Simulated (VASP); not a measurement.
# CsMg3: relaxation of cell and atoms with LDA

Crystal: CsMg3.

```
Cs Mg
1.0
     3.75260    0.00000    0.00000
     0.00000    4.90076    0.00000
     0.00000    0.00000    8.43452
Cs Mg
1 3
Cartesian
  1.8763 0.0000 1.1605
  1.8763 2.4504 6.3178
  0.0000 2.4504 3.7886
  0.0000 0.0000 5.6021
```

The cell comes from a database or a generator and needn't be the stable form of this composition.

```
Program                : VASP 6.6.1
Task                   : relaxation of cell and atoms
Functional             : LDA
Potentials or basis    : VASP PAW LDA potentials, release 64 (Cs_sv, Mg)
Cutoff                 : 600 eV
k mesh                 : 5 × 5 × 3
Occupations            : fermi-dirac, width 0.05 eV
Spin                   : no spin polarisation
Target pressure        : 5 GPa
Further INCAR settings : ALGO = Normal; EDIFF = 1e-07; IBRION = 2; EDIFFG = -0.01; NSW = 40; ISIF = 3
Target pressure        : 5 GPa
```

The relaxed volume is 26.36 Å³/atom. The relaxed cell is a = 3.243 Å, b = 4.999 Å, c = 6.505 Å, α = 90.00°, β = 90.00°, γ = 90.00°. The space group after relaxing (to 0.05 Å) is Pmm2 (No. 25). The energy change on relaxing (the enthalpy is what falls) is +55.6 meV/atom, the ionic steps are 22 and the pressure after relaxing is 5.0 GPa. The largest force after relaxing is 0.009 eV/Å and the band gap on the k mesh is none (metal or under the smearing width).

Forces in eV/Å, atoms in the order of the input:
```
Cs   0.000  0.000 -0.003
Mg   0.000  0.000  0.009
Mg   0.000  0.000 -0.009
Mg   0.000  0.000  0.003
```

Step by step:
| step | energy change (eV) | largest force (eV/Å) | pressure (GPa) | volume (Å³) |
| --- | --- | --- | --- | --- |
| 1 | 0.0000 | 0.0974 | -1.46 | 155.12 |
| 2 | 0.0266 | 0.4992 | 2.74 | 122.58 |
| 3 | 0.2021 | 0.7188 | 4.78 | 114.74 |
| 4 | 0.2360 | 0.7553 | 5.12 | 113.62 |
| 5 | 0.2022 | 0.5730 | 5.14 | 112.32 |
| 6 | 0.2334 | 0.3626 | 5.44 | 109.37 |
| 7 | 0.1594 | 0.1896 | 4.66 | 110.14 |
| 8 | 0.1322 | 0.2037 | 4.19 | 110.66 |
| 9 | 0.2179 | 0.1805 | 5.14 | 107.17 |
| 10 | 0.2856 | 0.1753 | 5.81 | 104.86 |
| 11 | 0.2927 | 0.1819 | 5.91 | 104.19 |
| 12 | 0.3227 | 0.1832 | 6.20 | 102.86 |
| 13 | 0.2526 | 0.1411 | 5.43 | 104.65 |
| 14 | 0.2079 | 0.1118 | 4.89 | 105.98 |
| 15 | 0.2099 | 0.0856 | 4.92 | 105.89 |
| 16 | 0.2162 | 0.0176 | 4.98 | 105.65 |
| 17 | 0.2173 | 0.0074 | 4.99 | 105.62 |
| 18 | 0.2188 | 0.0080 | 5.00 | 105.57 |
| 19 | 0.2211 | 0.0145 | 5.02 | 105.49 |
| 20 | 0.2200 | 0.0140 | 4.99 | 105.52 |
| 21 | 0.2193 | 0.0137 | 4.97 | 105.55 |
| 22 | 0.2226 | 0.0094 | 5.00 | 105.44 |

Final structure:
```
Cs Mg
1.0
     3.24277    0.00000    0.00000
     0.00000    4.99877    0.00000
     0.00000    0.00000    6.50466
Cs Mg
1 3
Direct
  0.50000 0.00000 0.14213
  0.50000 0.50000 0.78890
  0.00000 0.50000 0.41707
  0.00000 0.00000 0.65191
```

Levels at points of the mesh, in eV from the Fermi level:
```tsv
k point	band 4	band 5	band 6	band 7	band 8	band 9	band 10	band 11
(0.00, 0.00, 0.00)	-7.73	-6.04	-1.78	-1.04	-0.35	0.44	1.08	2.26
```

Run time: 4.4 min on 1 thread of Intel(R) Xeon(R) Platinum 8488C (Sapphire Rapids), with other jobs on the host, peak memory 0.26 GiB.

Caveat: the cell is relaxed towards a set pressure, so the enthalpy falls and the energy may rise; the volume moved by over 15 % at a fixed basis, so the end points are rough. Spin-orbit coupling is left out, which matters for the levels of Cs.
